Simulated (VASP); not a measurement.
# InRh (P4mm) in VASP: a series of runs

Runs on InRh. Level: PBEsol. Tasks: single point.

Program: VASP 6.6.1. These are calculated values, not measurements. Logs are shortened: lines on timing, memory, paths and dates and some standing lists are left out, and cuts for length are marked.

## (1) The cell of the first run

It takes space group P4mm (No. 99, tetragonal). The conventional cell has a = 3.196 Å, b = 3.196 Å, c = 3.196 Å, α = 90.00°, β = 90.00°, γ = 90.00°. Within 3.6 Å of In (site symmetry 4mm) lie 8 Rh at 2.71 to 2.83 Å and 6 In at 3.20 Å. Within 3.6 Å of Rh (site symmetry 4mm) lie 8 In at 2.71 to 2.83 Å and 6 Rh at 3.20 Å.

## (2) Single point, PBEsol (all In atoms moved -0.100 Å, as atom 1 along Cartesian [0 1 0])

INCAR reads:

```
SYSTEM = InRh
PREC = Accurate
ENCUT = 520
EDIFF = 1E-6
ISMEAR = 0
SIGMA = 0.15
LREAL = .FALSE.
LASPH = .TRUE.
NELM = 100
ALGO = Fast
ISIF = 2
LWAVE = .FALSE.
LCHARG = .TRUE.
GGA = PS
LELF = .TRUE.
LVHAR = .TRUE.
NBANDS = 21
```

KPOINTS reads:

```
regular mesh
0
G
  16 16 16
  0 0 0
```

POSCAR reads:

```
InRh
1.0
    3.1960000000      0.0000000000      0.0000000000
    0.0000000000      3.1960000000      0.0000000000
    0.0000000000      0.0000000000      3.1960000000
In Rh
1 1
Direct
    0.5000000000      0.4687108886      0.5000000000
    0.0000000000      0.0000000000      0.0000000000
```

Potentials or basis: VASP PAW PBE potentials, release 64 (In_d, Rh_pv).

The run is started by

```
> cat potpaw_PBE.64/In_d/POTCAR potpaw_PBE.64/Rh_pv/POTCAR > POTCAR
> mpirun -np 1 vasp_std > vasp.out
```

OUTCAR:

```text
SYSTEM = InRh
   PREC = Accurate
   ENCUT = 520
   EDIFF = 1E-6
   ISMEAR = 0
   LREAL = .FALSE.
   LASPH = .TRUE.
   NELM = 100
   ISIF = 2
   GGA = PS

 ion  position               nearest neighbor table
   1  0.500  0.469  0.500-   2 2.71   2 2.71   2 2.71   2 2.71   2 2.83   2 2.83   2 2.83   2 2.83

   2  0.000  0.000  0.000-   1 2.71   1 2.71   1 2.71   1 2.71   1 2.83   1 2.83   1 2.83   1 2.83

  LATTYP: Found a simple cubic cell.
 ALAT       =     3.1960000000

  Lattice vectors:

 A1 = (   3.1960000000,   0.0000000000,   0.0000000000)
 A2 = (   0.0000000000,   3.1960000000,   0.0000000000)
 A3 = (   0.0000000000,   0.0000000000,   3.1960000000)

Analysis of symmetry for initial positions (statically):
=====================================================================
 Subroutine PRICEL returns:
 Original cell was already a primitive cell.

 Routine SETGRP: Setting up the symmetry group for a
 simple cubic supercell.

 Subroutine GETGRP returns: Found  8 space group operations
 (whereof  8 operations were pure point group operations)
 out of a pool of 48 trial point group operations.

The static configuration has the point symmetry C_4v.

Analysis of symmetry for dynamics (positions and initial velocities):
=====================================================================
 Subroutine PRICEL returns:
 Original cell was already a primitive cell.

 Routine SETGRP: Setting up the symmetry group for a
 simple cubic supercell.

 Subroutine GETGRP returns: Found  8 space group operations
 (whereof  8 operations were pure point group operations)
 out of a pool of 48 trial point group operations.

The dynamic configuration has the point symmetry C_4v.

 Subroutine INISYM returns: Found  8 space group operations
 (whereof  8 operations are pure point group operations),
 and found     1 'primitive' translations

----------------------------------------------------------------------------------------

                                     Primitive cell

  volume of cell :      32.6453

  direct lattice vectors                    reciprocal lattice vectors
     3.196000000  0.000000000  0.000000000     0.312891114  0.000000000  0.000000000
     0.000000000  3.196000000  0.000000000     0.000000000  0.312891114  0.000000000
     0.000000000  0.000000000  3.196000000     0.000000000  0.000000000  0.312891114

  length of vectors
     3.196000000  3.196000000  3.196000000     0.312891114  0.312891114  0.312891114

  position of ions in fractional coordinates (direct lattice)
     0.500000000  0.468710889  0.500000000
     0.000000000  0.000000000  0.000000000

  ion indices of the primitive-cell ions
   primitive index   ion index
                 1           1
                 2           2

----------------------------------------------------------------------------------------

 KPOINTS: regular mesh

Automatic generation of k-mesh.
 Grid dimensions read from file:
 generate k-points for:   16   16   16

 Generating k-lattice:

  Cartesian coordinates                     Fractional coordinates (reciprocal lattice)
     0.019555695  0.000000000  0.000000000     0.062500000  0.000000000  0.000000000
     0.000000000  0.019555695  0.000000000     0.000000000  0.062500000  0.000000000
     0.000000000  0.000000000  0.019555695     0.000000000  0.000000000  0.062500000

  Length of vectors
     0.019555695  0.019555695  0.019555695

  Shift w.r.t. Gamma in fractional coordinates (k-lattice)
     0.000000000  0.000000000  0.000000000

 Subroutine IBZKPT returns following result:
 ===========================================

 Found    405 irreducible k-points:

 Following reciprocal coordinates:
            Coordinates               Weight
  0.000000  0.000000  0.000000      1.000000
  0.062500  0.000000  0.000000      4.000000
  0.000000  0.062500  0.000000      2.000000
  0.125000  0.000000  0.000000      4.000000
  0.000000  0.125000  0.000000      2.000000
  0.187500  0.000000  0.000000      4.000000
[... 16 lines left out ...]
  0.187500  0.062500  0.000000      8.000000
  0.000000  0.187500  0.062500      8.000000
 [... further k-points ...]
   k-points           NKPTS =    405   k-points in BZ     NKDIM =    405   number of bands    NBANDS=     21
   number of dos      NEDOS =    301   number of ions     NIONS =      2
   total plane-waves  NPLWV =  13824
   dimension x,y,z NGX =    24 NGY =   24 NGZ =   24
   dimension x,y,z NGXF=    48 NGYF=   48 NGZF=   48
   ions per type =               1   1
   NGX,Y,Z   is equivalent  to a cutoff of  12.48, 12.48, 12.48 a.u.
   NGXF,Y,Z  is equivalent  to a cutoff of  24.97, 24.97, 24.97 a.u.
 SYSTEM =  InRh
   PREC   = accura    normal or accurate (medium, high low for compatibility)
   ISTART =      0    job   : 0-new  1-cont  2-samecut
   ICHARG =      2    charge: 1-file 2-atom 10-const
   ISPIN  =      1    spin polarized calculation?
   LNONCOLLINEAR =      F non collinear calculations
   LSORBIT =      F    spin-orbit coupling
   LASPH  =      T    aspherical Exc in radial PAW
   ENCUT  =  520.0 eV  38.22 Ry    6.18 a.u.   5.94  5.94  5.94*2*pi/ulx,y,z
   NELM   =    100;   NELMIN=  2; NELMDL= -5     # of ELM steps
   EDIFF  = 0.1E-05   stopping-criterion for ELM
   LREAL  =      F    real-space projection
   EDIFFG = 0.1E-04   stopping-criterion for IOM
   NSW    =      0    number of steps for IOM
   IBRION =     -1    ionic relax: 0-MD 1-quasi-New 2-CG
   NFREE  =      0    steps in history (QN), initial steepest desc. (CG)
   ISIF   =      2    stress and relaxation
   ISYM   =      2    0-nonsym 1-usesym 2-fastsym
   POTIM  = 0.5000    time-step for ionic-motion
   TEBEG  =    0.0;   TEEND  =   0.0 temperature during run
   PSTRESS=    0.0 pullay stress
   NELECT =      28.0000    total number of electrons
   NUPDOWN=      -1.0000    fix difference up-down
   EMIN   =  10.00;   EMAX   =-10.00  energy-range for DOS
   EFERMI =   0.00;   METHOD = LEGACY
   ISMEAR =     0;   SIGMA  =   0.15  broadening in eV -4-tet -1-fermi 0-gaus
   EFERMI_NEDOS =   21; number of points for ismear=-14 and -15
   IALGO  =     68    algorithm
   IMIX   =      4    mixing-type and parameters
     AMIX     =   0.40;   BMIX     =  1.00
     AMIX_MAG =   1.60;   BMIX_MAG =  1.00
  volume/ion in A,a.u.               =      16.32       110.15
  Fermi-wavevector in a.u.,A,eV,Ry     =   1.555443  2.939361 32.917971  2.419403
  Thomas-Fermi vector in A             =   2.659383
   LORBIT       =      0    0 simple, 1 ext, 2 COOP (PROOUT), +10 PAW based schemes
   GGA     = PS    functional components
   LHFCALC =     F    Hartree Fock is set to
   AEXX    =    0.0000 exact exchange contribution
   IVDW    =     0    specifies the selected vdW correction
   LEPSILON=     F    determine dielectric tensor
   LRPA    =     F    only Hartree local field effects (RPA)
 non-spin polarized calculation
 RMM-DIIS sequential band-by-band and
 Gauss-broadening in eV      SIGMA  =   0.15
  energy-cutoff  :      520.00
  volume of cell :       32.65
 maximum number of plane-waves:       912
 NGX is ok and might be reduce to    24
   NGX = 11   NGY = 11   NGZ = 11

 number of electron      27.9999998 magnetization

 Free energy of the ion-electron system (eV)
  ---------------------------------------------------
  ext. energy  EPLUGINS =         0.00000000
  ---------------------------------------------------
  free energy    TOTEN  =       -11.95188971 eV

  energy without entropy =      -11.93803177  energy(sigma->0) =      -11.94496074

 E-fermi :  11.4389     XC(G=0): -12.9621

 val. band max:       11.4314102596   @ k =   0.3750   0.0625   0.4375
 cond. band min:      11.4417710960   @ k =   0.5000   0.2500   0.0625
 fundamental gap:      0.0103608364
 Fermi energy:        11.4388644408

 k-point     1 :       0.0000    0.0000    0.0000
  band No.  band energies     occupation
      1     -34.6368      2.00000
      2     -34.6368      2.00000
      3     -34.6338      2.00000
      4      -3.4776      2.00000
      5      -3.4762      2.00000
      6      -2.9699      2.00000
[... 13 lines left out ...]
     20      23.1899      0.00000
     21      27.5204      0.00000

 k-point     2 :       0.0625    0.0000    0.0000
  band No.  band energies     occupation
      1     -34.6395      2.00000
      2     -34.6367      2.00000
      3     -34.6337      2.00000
      4      -3.4735      2.00000
      5      -3.4604      2.00000
      6      -2.9747      2.00000
[... 13 lines left out ...]
     20      23.5100      0.00000
     21      27.4914      0.00000

 k-point     3 :       0.0000    0.0625    0.0000
  band No.  band energies     occupation
      1     -34.6367      2.00000
      2     -34.6367      2.00000
      3     -34.6364      2.00000
      4      -3.4745      2.00000
      5      -3.4595      2.00000
      6      -2.9708      2.00000
[... 13 lines left out ...]
     20      23.4538      0.00000
     21      27.5454      0.00000

 k-point     4 :       0.1250    0.0000    0.0000
  band No.  band energies     occupation
      1     -34.6469      2.00000
      2     -34.6362      2.00000
      3     -34.6331      2.00000
      4      -3.4650      2.00000
      5      -3.4128      2.00000
      6      -2.9881      2.00000
[... 13 lines left out ...]
     20      24.6879      0.00000
     21      27.3295      0.00000

 k-point     5 :       0.0000    0.1250    0.0000
  band No.  band energies     occupation
      1     -34.6438      2.00000
      2     -34.6361      2.00000
      3     -34.6361      2.00000
      4      -3.4657      2.00000
      5      -3.4122      2.00000
      6      -2.9844      2.00000
[... 13 lines left out ...]
     20      24.6258      0.00000
     21      27.3980      0.00000
[... 382 lines left out ...]
     20      24.6070      0.00000
     21      27.2380      0.00000

 k-point    22 :       0.0625    0.0000    0.1250
  band No.  band energies     occupation
      1     -34.6467      2.00000
      2     -34.6387      2.00000
      3     -34.6329      2.00000
      4      -3.4528      2.00000
      5      -3.4055      2.00000
      6      -2.9943      2.00000
[... 13 lines left out ...]
     20      24.6727      0.00000
     21      27.2010      0.00000

 k-point    23 :       0.1875    0.0625    0.0000
  band No.  band energies     occupation
      1     -34.6577      2.00000
      2     -34.6352      2.00000
      3     -34.6349      2.00000
      4      -3.4401      2.00000
      5      -3.3345      2.00000
      6      -3.0128      2.00000
[... 13 lines left out ...]
     20      26.3054      0.00000
     21      26.9436      0.00000

 k-point    24 :       0.0000    0.1875    0.0625
  band No.  band energies     occupation
      1     -34.6547      2.00000
      2     -34.6379      2.00000
      3     -34.6352      2.00000
      4      -3.4403      2.00000
      5      -3.3345      2.00000
      6      -3.0123      2.00000
[... 13 lines left out ...]
     20      26.2476      0.00000
     21      26.9300      0.00000

 [... further k-points ...]
[... 5 lines left out ...]
  --------------------------------------------------------------------------------------
  -------------------------------------------------------------------------------------
  Total        0.0036480     -0.1365993      0.0036480      0.0000000      0.0000000     -0.0000000
  in kB        0.1790403     -6.7040716      0.1790403      0.0000000      0.0000000     -0.0000000
  external PRESSURE =      -2.1153304 kB  Pullay stress =       0.0000000 kB

 VOLUME and BASIS-vectors are now :
 -----------------------------------------------------------------------------
  energy-cutoff  :      520.00
  volume of cell :       32.65
      direct lattice vectors                 reciprocal lattice vectors
     3.196000000  0.000000000  0.000000000     0.312891114  0.000000000  0.000000000
     0.000000000  3.196000000  0.000000000     0.000000000  0.312891114  0.000000000
     0.000000000  0.000000000  3.196000000     0.000000000  0.000000000  0.312891114

 POSITION                                       TOTAL-FORCE (eV/Angst)
 -----------------------------------------------------------------------------------
      1.59800      1.49800      1.59800         0.000000      0.620550     -0.000000
      0.00000      0.00000      0.00000        -0.000000     -0.620550      0.000000
 -----------------------------------------------------------------------------------
    total drift:                                0.000000      0.000593      0.000000

  FREE ENERGIE OF THE ION-ELECTRON SYSTEM (eV)
  ---------------------------------------------------
  free  energy   TOTEN  =       -11.9518897114 eV

  energy  without entropy=      -11.9380317740  energy(sigma->0) =      -11.94496074
```

It took 2.4 min on 1 thread of AMD EPYC 9R45 (Zen 5), shared host; peak memory 0.33 GiB.

What came out:

- Free energy: -11.9519 eV
- Pressure: -0.2 GPa
- Largest force: 0.621 eV/Å
- Band gap on the k mesh: zero (bands 14 and 15 overlap by 1.91 eV)

Forces in eV/Å, atoms in the order of the input:
```
In   0.000  0.621  0.000
Rh   0.000 -0.621  0.000
```

Stress tensor (GPa, compression positive):
```
 0.02  0.00  0.00
 0.00 -0.67  0.00
 0.00  0.00  0.02
```

Caveat: the cell differs from its parent crystal (all In atoms moved -0.100 Å, as atom 1 along Cartesian [0 1 0]); the PAW data sets were made with another functional, which shifts forces and pressure a little; spin-orbit coupling is left out, which moves the levels of the heavy elements.

## (3) Single point, PBEsol (all In atoms moved +0.075 Å, as atom 1 along Cartesian [0 1 0])

INCAR reads:

```
ALGO = Fast
EDIFF = 1E-7
ENCUT = 520
GGA = PS
ISIF = 2
ISMEAR = 0
LASPH = T
LCHARG = F
LREAL = F
LWAVE = F
NBANDS = 21
NELM = 60
PREC = Accurate
SIGMA = 0.15
```

KPOINTS reads:

```
k-points
0
Gamma
  16 16 16
```

Edit POSCAR of step 2 so:

```diff
@@ -8,3 +8,3 @@
 Direct
-    0.5000000000      0.4687108886      0.5000000000
+    0.5000000000      0.5234668335      0.5000000000
     0.0000000000      0.0000000000      0.0000000000
```

Potentials or basis: VASP PAW PBE potentials, release 64 (In_d, Rh_pv).

The run is started by

```
> cat potpaw_PBE.64/In_d/POTCAR potpaw_PBE.64/Rh_pv/POTCAR > POTCAR
> mpirun -np 1 vasp_std > vasp.out
```

OUTCAR:

```text
EDIFF = 1E-7
   ENCUT = 520
   GGA = PS
   ISIF = 2
   ISMEAR = 0
   LASPH = T
   LREAL = F
   NELM = 60
   PREC = Accurate

 ion  position               nearest neighbor table
   1  0.500  0.523  0.500-   2 2.73   2 2.73   2 2.73   2 2.73   2 2.81   2 2.81   2 2.81   2 2.81

   2  0.000  0.000  0.000-   1 2.73   1 2.73   1 2.73   1 2.73   1 2.81   1 2.81   1 2.81   1 2.81

  LATTYP: Found a simple cubic cell.
 ALAT       =     3.1960000000

  Lattice vectors:

 A1 = (   3.1960000000,   0.0000000000,   0.0000000000)
 A2 = (   0.0000000000,   3.1960000000,   0.0000000000)
[... 190 lines left out ...]
      4      -3.4765      2.00000
      5      -3.4757      2.00000
      6      -2.9680      2.00000
[... 565 lines left out ...]
     20      26.2831      0.00000
     21      26.9168      0.00000

 [... further k-points ...]
[... 5 lines left out ...]
  --------------------------------------------------------------------------------------
  -------------------------------------------------------------------------------------
  Total       -0.0839255     -0.1633419     -0.0839255      0.0000000     -0.0000000      0.0000000
  in kB       -4.1189301     -8.0165564     -4.1189301      0.0000000     -0.0000000      0.0000000
  external PRESSURE =      -5.4181389 kB  Pullay stress =       0.0000000 kB

 VOLUME and BASIS-vectors are now :
 -----------------------------------------------------------------------------
  energy-cutoff  :      520.00
  volume of cell :       32.65
      direct lattice vectors                 reciprocal lattice vectors
     3.196000000  0.000000000  0.000000000     0.312891114  0.000000000  0.000000000
     0.000000000  3.196000000  0.000000000     0.000000000  0.312891114  0.000000000
     0.000000000  0.000000000  3.196000000     0.000000000  0.000000000  0.312891114

 POSITION                                       TOTAL-FORCE (eV/Angst)
 -----------------------------------------------------------------------------------
      1.59800      1.67300      1.59800         0.000000     -0.465180     -0.000000
      0.00000      0.00000      0.00000        -0.000000      0.465180      0.000000
 -----------------------------------------------------------------------------------
    total drift:                                0.000000     -0.000424      0.000003

  FREE ENERGIE OF THE ION-ELECTRON SYSTEM (eV)
  ---------------------------------------------------
  free  energy   TOTEN  =       -11.9654531214 eV

  energy  without entropy=      -11.9515596847  energy(sigma->0) =      -11.95850640
```

stdout:

```text
POSCAR found type information on POSCAR InRh
 POSCAR found :  2 types and       2 ions
 scaLAPACK will be used
 -----------------------------------------------------------------------------
|                                                                             |
[... 31 lines left out ...]
WARNING in EDDRMM: call to ZHEGV failed, returncode =   8  4     19
WARNING in EDDRMM: call to ZHEGV failed, returncode =   8  4     19
WARNING in EDDRMM: call to ZHEGV failed, returncode =   8  4     19
WARNING in EDDRMM: call to ZHEGV failed, returncode =   8  4     19
WARNING in EDDRMM: call to ZHEGV failed, returncode =   8  4     18
WARNING in EDDRMM: call to ZHEGV failed, returncode =   6  3     19
WARNING in EDDRMM: call to ZHEGV failed, returncode =   8  4     20
```

Wall time 2.5 min (1 thread of AMD EPYC 9R45 (Zen 5), shared host); peak memory 0.33 GiB.

Results:

```
Free energy            : -11.9655 eV
Pressure               : -0.5 GPa
Largest force          : 0.465 eV/Å
Band gap on the k mesh : zero (bands 14 and 15 overlap by 1.90 eV)
```

Forces in eV/Å, atoms in the order of the input:
```
In   0.000 -0.465  0.000
Rh   0.000  0.465  0.000
```

Levels at points of the mesh, in eV from the Fermi level:
| k point | band 10 | band 11 | band 12 | band 13 | band 14 | band 15 | band 16 | band 17 | band 18 | band 19 |
| --- | --- | --- | --- | --- | --- | --- | --- | --- | --- | --- |
| (0.00, 0.00, 0.00) | -3.41 | -3.40 | -1.23 | -1.23 | -1.23 | 4.56 | 4.56 | 4.59 | 10.92 | 11.73 |
| (0.50, 0.00, 0.00) | -6.21 | -3.41 | -2.64 | -2.62 | -1.34 | 0.03 | 9.97 | 10.77 | 10.79 | 11.49 |
| (0.00, 0.50, 0.00) | -6.19 | -3.41 | -2.63 | -2.63 | -1.35 | 0.04 | 10.14 | 10.71 | 10.71 | 11.59 |
| (0.50, 0.50, 0.00) | -3.05 | -2.37 | -2.33 | -1.80 | -1.79 | -0.53 | 2.92 | 3.60 | 9.98 | 11.59 |
| (0.50, 0.00, 0.50) | -3.02 | -2.39 | -2.39 | -1.77 | -1.77 | -0.53 | 2.92 | 3.61 | 10.01 | 11.62 |
| (0.50, 0.50, 0.50) | -4.80 | -4.80 | -0.47 | -0.47 | 0.25 | 4.22 | 4.22 | 4.27 | 5.69 | 5.74 |

Caveat: the cell differs from its parent crystal (all In atoms moved +0.075 Å, as atom 1 along Cartesian [0 1 0]); the PAW data sets were made with another functional, which shifts forces and pressure a little; spin-orbit coupling is left out, which moves the levels of the heavy elements.

(Part 1 of 2 ends here.)
